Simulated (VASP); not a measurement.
# CeCo3B2 in VASP: density of states with PBEsol+U

Aim: the density of states of CeCo3B2 with PBEsol+U.

Program: VASP 6.6.1. These are calculated values, not measurements. Logs are shortened: lines on timing, memory, paths and dates and some standing lists are left out, and cuts for length are marked.

## Step 1: The cell of the first run

The typed cell holds 6 atoms: a = 5.136 Å, b = 5.136 Å, c = 3.083 Å, α = 90.00°, β = 90.00°, γ = 120.00°.

## Step 2: Density of states, PBEsol+U

Contents of POSCAR:

```
CeCo3B2
1.0
    5.1362535700      0.0000000000      0.0000000000
   -2.5681267800      4.4481214300      0.0000000000
    0.0000000000      0.0000000000      3.0831729600
Co B Ce
3 2 1
Direct
    0.5000000000      0.0000000000      0.5000000000
    0.5000000000      0.5000000000      0.5000000000
    0.0000000000      0.5000000000      0.5000000000
    0.3333000000      0.6667000000      0.0000000000
    0.6666000000      0.3333000000      0.0000000000
    0.0000000000      0.0000000000      0.0000000000
```

Contents of INCAR.step1:

```
SYSTEM = CeCo3B2
  ALGO = Normal
  EDIFF = 1E-6
  ENCUT = 520
  GGA = PS
  ISIF = 2
  ISMEAR = -1
  LASPH = .True.
  LCHARG = .True.
  LDAU = .True.
  LDAUJ = 0 0 0
  LDAUL = 2 -1 3
  LDAUPRINT = 1
  LDAUTYPE = 2
  LDAUU = 3.01 0 5.73
  LMAXMIX = 6
  LREAL = .False.
  LWAVE = .False.
  NBANDS = 32
  NELM = 150
  PREC = Accurate
  SIGMA = 0.1
```

Contents of KPOINTS.step1:

```
k-points
0
Gamma
  5 5 8
  0 0 0
```

Contents of INCAR.step2:

```
SYSTEM = CeCo3B2
  ALGO = Normal
  EDIFF = 1E-6
  ENCUT = 520
  GGA = PS
  ICHARG = 11
  ISIF = 2
  ISMEAR = -5
  LASPH = .True.
  LCHARG = .False.
  LDAU = .True.
  LDAUJ = 0 0 0
  LDAUL = 2 -1 3
  LDAUPRINT = 1
  LDAUTYPE = 2
  LDAUU = 3.01 0 5.73
  LMAXMIX = 6
  LORBIT = 11
  LREAL = .False.
  LWAVE = .False.
  NBANDS = 32
  NEDOS = 2001
  NELM = 150
  PREC = Accurate
  SIGMA = 0.1
```

Contents of KPOINTS.step2:

```
k-points
0
Gamma
  8 8 12
  0 0 0
```

Potentials or basis: VASP PAW PBE potentials, release 64 (Co, B, Ce).

Launch:

```console
$ cat potpaw_PBE.64/Co/POTCAR potpaw_PBE.64/B/POTCAR potpaw_PBE.64/Ce/POTCAR > POTCAR
$ cp INCAR.step1 INCAR
$ cp KPOINTS.step1 KPOINTS
$ mpirun -np 1 vasp_std > vasp.out
$ cp INCAR.step2 INCAR
$ cp KPOINTS.step2 KPOINTS
$ mpirun -np 1 vasp_std > vasp.out
```

OUTCAR:

```text
SYSTEM = CeCo3B2
   EDIFF = 1E-6
   ENCUT = 520
   GGA = PS
   ICHARG = 11
   ISIF = 2
   ISMEAR = -5
   LASPH = .True.
   LORBIT = 11
   LREAL = .False.
   NELM = 150
   PREC = Accurate

 ion  position               nearest neighbor table
   1  0.500  0.000  0.500-   5 2.14   5 2.14   4 2.14   4 2.14   2 2.57   2 2.57   3 2.57   3 2.57
                             6 3.00   6 3.00   6 3.00   6 3.00
   2  0.500  0.500  0.500-   5 2.14   5 2.14   4 2.14   4 2.14   1 2.57   1 2.57   3 2.57   3 2.57
                             6 3.00   6 3.00   6 3.00   6 3.00
   3  0.000  0.500  0.500-   4 2.14   4 2.14   5 2.14   5 2.14   1 2.57   1 2.57   2 2.57   2 2.57
                             6 3.00   6 3.00   6 3.00   6 3.00
   4  0.333  0.667  0.000-   1 2.14   1 2.14   3 2.14   3 2.14   2 2.14   2 2.14
   5  0.667  0.333  0.000-   1 2.14   1 2.14   2 2.14   2 2.14   3 2.14   3 2.14
   6  0.000  0.000  0.000-   3 3.00   3 3.00   3 3.00   3 3.00   2 3.00   2 3.00   2 3.00   2 3.00
                             1 3.00   1 3.00   1 3.00   1 3.00

  LATTYP: Found a hexagonal cell.
 ALAT       =     5.1362535700
 C/A-ratio  =     0.6002766254

  Lattice vectors:

 A1 = (   5.1362535700,   0.0000000000,   0.0000000000)
 A2 = (  -2.5681267800,   4.4481214300,   0.0000000000)
 A3 = (   0.0000000000,   0.0000000000,   3.0831729600)

Analysis of symmetry for initial positions (statically):
=====================================================================
 Subroutine PRICEL returns:
 Original cell was already a primitive cell.

 Routine SETGRP: Setting up the symmetry group for a
 hexagonal supercell.

 Subroutine GETGRP returns: Found  4 space group operations
 (whereof  4 operations were pure point group operations)
 out of a pool of 24 trial point group operations.

The static configuration has the point symmetry C_2v.

Analysis of symmetry for dynamics (positions and initial velocities):
=====================================================================
 Subroutine PRICEL returns:
 Original cell was already a primitive cell.

 Routine SETGRP: Setting up the symmetry group for a
 hexagonal supercell.

 Subroutine GETGRP returns: Found  4 space group operations
 (whereof  4 operations were pure point group operations)
 out of a pool of 24 trial point group operations.
[... 288 lines left out ...]
  o =  0.0555  v = -0.0000  0.0000 -0.0000 -0.0007  0.0000 -1.0000  0.0000  0.0000  0.0000  0.0000  0.0000  0.0000  0.0000  0.0000      0.0000  0.0000  0.0000  0.0000  0.0000  0.0000  0.0000  0.0000  0.0000  0.0000  0.0000  0.0000  0.0000  0.0000
  o =  0.0555  v =  0.0000  0.0000  0.0000  0.0000  0.0000  0.0000  0.0000 -0.0000  0.0000 -0.0000 -0.0007  0.0000 -1.0000  0.0000      0.0000  0.0000  0.0000  0.0000  0.0000  0.0000  0.0000  0.0000  0.0000  0.0000  0.0000  0.0000  0.0000  0.0000
  o =  0.0660  v =  0.0000  0.0000  0.0000  0.0000  0.0000  0.0000  0.0000  0.0000 -0.0000  0.0000  1.0000 -0.0000 -0.0007 -0.0000      0.0000  0.0000  0.0000  0.0000  0.0000  0.0000  0.0000  0.0000  0.0000  0.0000  0.0000  0.0000  0.0000  0.0000
  o =  0.0660  v =  0.0000 -0.0000  0.0000  1.0000 -0.0000 -0.0007 -0.0000  0.0000  0.0000  0.0000  0.0000  0.0000  0.0000  0.0000      0.0000  0.0000  0.0000  0.0000  0.0000  0.0000  0.0000  0.0000  0.0000  0.0000  0.0000  0.0000  0.0000  0.0000

 number of electron      44.9999990 magnetization

 Free energy of the ion-electron system (eV)
  ---------------------------------------------------
  ext. energy  EPLUGINS =         0.00000000
  ---------------------------------------------------
  free energy    TOTEN  =       -36.23883694 eV

  energy without entropy =      -36.23883694  energy(sigma->0) =      -36.23883694

 E-fermi :   9.3069     XC(G=0): -12.7691

 val. band max:        9.3312134996   @ k =   0.0000   0.1250   0.0833
 cond. band min:       9.2892848883   @ k =  -0.3750   0.2500   0.0000
 fundamental gap:     -0.0419286114
 Fermi energy:         9.3069458259

 k-point     1 :       0.0000    0.0000    0.0000
  band No.  band energies     occupation
      1     -26.3870      2.00000
      2      -8.9127      2.00000
      3      -8.9126      2.00000
      4      -7.5860      2.00000
      5      -0.8881      2.00000
      6       3.4769      2.00000
[... 829 lines left out ...]
     31      10.3854      0.00000
     32      10.5145      0.00000

 [... further k-points ...]

------------------------ aborting loop because EDIFF is reached ----------------------------------------

  FORCE on cell =-STRESS in cart. coord.  units (eV):
  Direction    XX          YY          ZZ          XY          YZ          ZX
  --------------------------------------------------------------------------------------
  -------------------------------------------------------------------------------------
  Total       -6.5840551     -6.5902968     -5.3080134     -0.0000000      0.0000000      0.0000000
  in kB     -149.7555952   -149.8975641   -120.7317824     -0.0000002      0.0000000      0.0000000
  external PRESSURE =    -140.1283139 kB  Pullay stress =       0.0000000 kB

 VOLUME and BASIS-vectors are now :
 -----------------------------------------------------------------------------
  energy-cutoff  :      520.00
  volume of cell :       70.44
      direct lattice vectors                 reciprocal lattice vectors
     5.136253570  0.000000000  0.000000000     0.194694438  0.112407003  0.000000000
    -2.568126780  4.448121430  0.000000000     0.000000000  0.224814006  0.000000000
     0.000000000  0.000000000  3.083172960     0.000000000  0.000000000  0.324341194

 POSITION                                       TOTAL-FORCE (eV/Angst)
 -----------------------------------------------------------------------------------
      2.56813      0.00000      1.54159        -0.000459      0.000000      0.000000
      1.28406      2.22406      1.54159        -0.000456      0.000003      0.000000
     -1.28406      2.22406      1.54159        -0.000456     -0.000003      0.000000
     -0.00026      2.96556      0.00000         0.001019      0.001814      0.000000
      2.56787      1.48256      0.00000         0.001019     -0.001814      0.000000
      0.00000      0.00000      0.00000        -0.000669      0.000000      0.000000
 -----------------------------------------------------------------------------------
    total drift:                                0.000004      0.000000     -0.000000

  FREE ENERGIE OF THE ION-ELECTRON SYSTEM (eV)
  ---------------------------------------------------
  free  energy   TOTEN  =       -36.2388369382 eV

  energy  without entropy=      -36.2388369382  energy(sigma->0) =      -36.23883694

 total charge

# of ion       s       p       d       f       tot
--------------------------------------------------
    1        0.460   0.553   7.522   0.000   8.535
    2        0.460   0.553   7.522   0.000   8.535
    3        0.460   0.553   7.522   0.000   8.535
    4        0.692   1.004   0.000   0.000   1.696
    5        0.692   1.004   0.000   0.000   1.696
    6        2.041   5.693   1.196   0.579   9.509
--------------------------------------------------
tot          4.804   9.361  23.763   0.579  38.507
```

OSZICAR.step1:

```text
N       E                     dE             d eps       ncg     rms          rms(c)
DAV:   1     0.359770389084E+03    0.35977E+03   -0.18557E+04  2888   0.179E+03
DAV:   2     0.118276951980E+02   -0.34794E+03   -0.31683E+03  3192   0.346E+02
DAV:   3    -0.419955082028E+02   -0.53823E+02   -0.50606E+02  3976   0.151E+02
[... 14 lines left out ...]
DAV:  18    -0.363017735900E+02   -0.37761E-05   -0.19822E-04  4696   0.137E-01    0.180E-02
DAV:  19    -0.363017752148E+02   -0.16247E-05   -0.32844E-05  4712   0.488E-02    0.167E-02
DAV:  20    -0.363017777307E+02   -0.25159E-05   -0.18749E-05  4808   0.304E-02    0.133E-02
DAV:  21    -0.363017761924E+02    0.15383E-05   -0.31951E-06  3312   0.166E-02    0.728E-03
DAV:  22    -0.363017760979E+02    0.94523E-07   -0.38812E-06  3064   0.151E-02
   1 F= -.36301776E+02 E0= -.36240555E+02  d E =-.122443E+00
```

Wall time 3.4 min (1 thread of Intel Xeon 6975P-C (Granite Rapids), shared host); peak memory 0.45 GiB.

What came out:

- Valence electrons inside the program's atomic spheres: Co 8.54; B 1.70; Ce 9.51

Eigenvalues of the final occupation matrices:
```csv
site,spin,trace,eigenvalues
site 1 d,1,3.77,0.64 0.70 0.75 0.83 0.85
site 1 d,2,3.77,0.64 0.70 0.75 0.83 0.85
site 2 d,1,3.77,0.64 0.70 0.75 0.83 0.85
site 2 d,2,3.77,0.64 0.70 0.75 0.83 0.85
site 3 d,1,3.77,0.64 0.70 0.75 0.83 0.85
site 3 d,2,3.77,0.64 0.70 0.75 0.83 0.85
site 6 f,1,0.32,0.02 0.03 0.03 0.05 0.06 0.06 0.07
site 6 f,2,0.32,0.02 0.03 0.03 0.05 0.06 0.06 0.07
```

Caveat: the PAW data sets were made with another functional, which shifts forces and pressure a little; spin-orbit coupling is left out, which moves the levels of the heavy elements; U without spin polarisation on a metal has little footing; tetrahedron occupations give inexact forces and stress in metals.
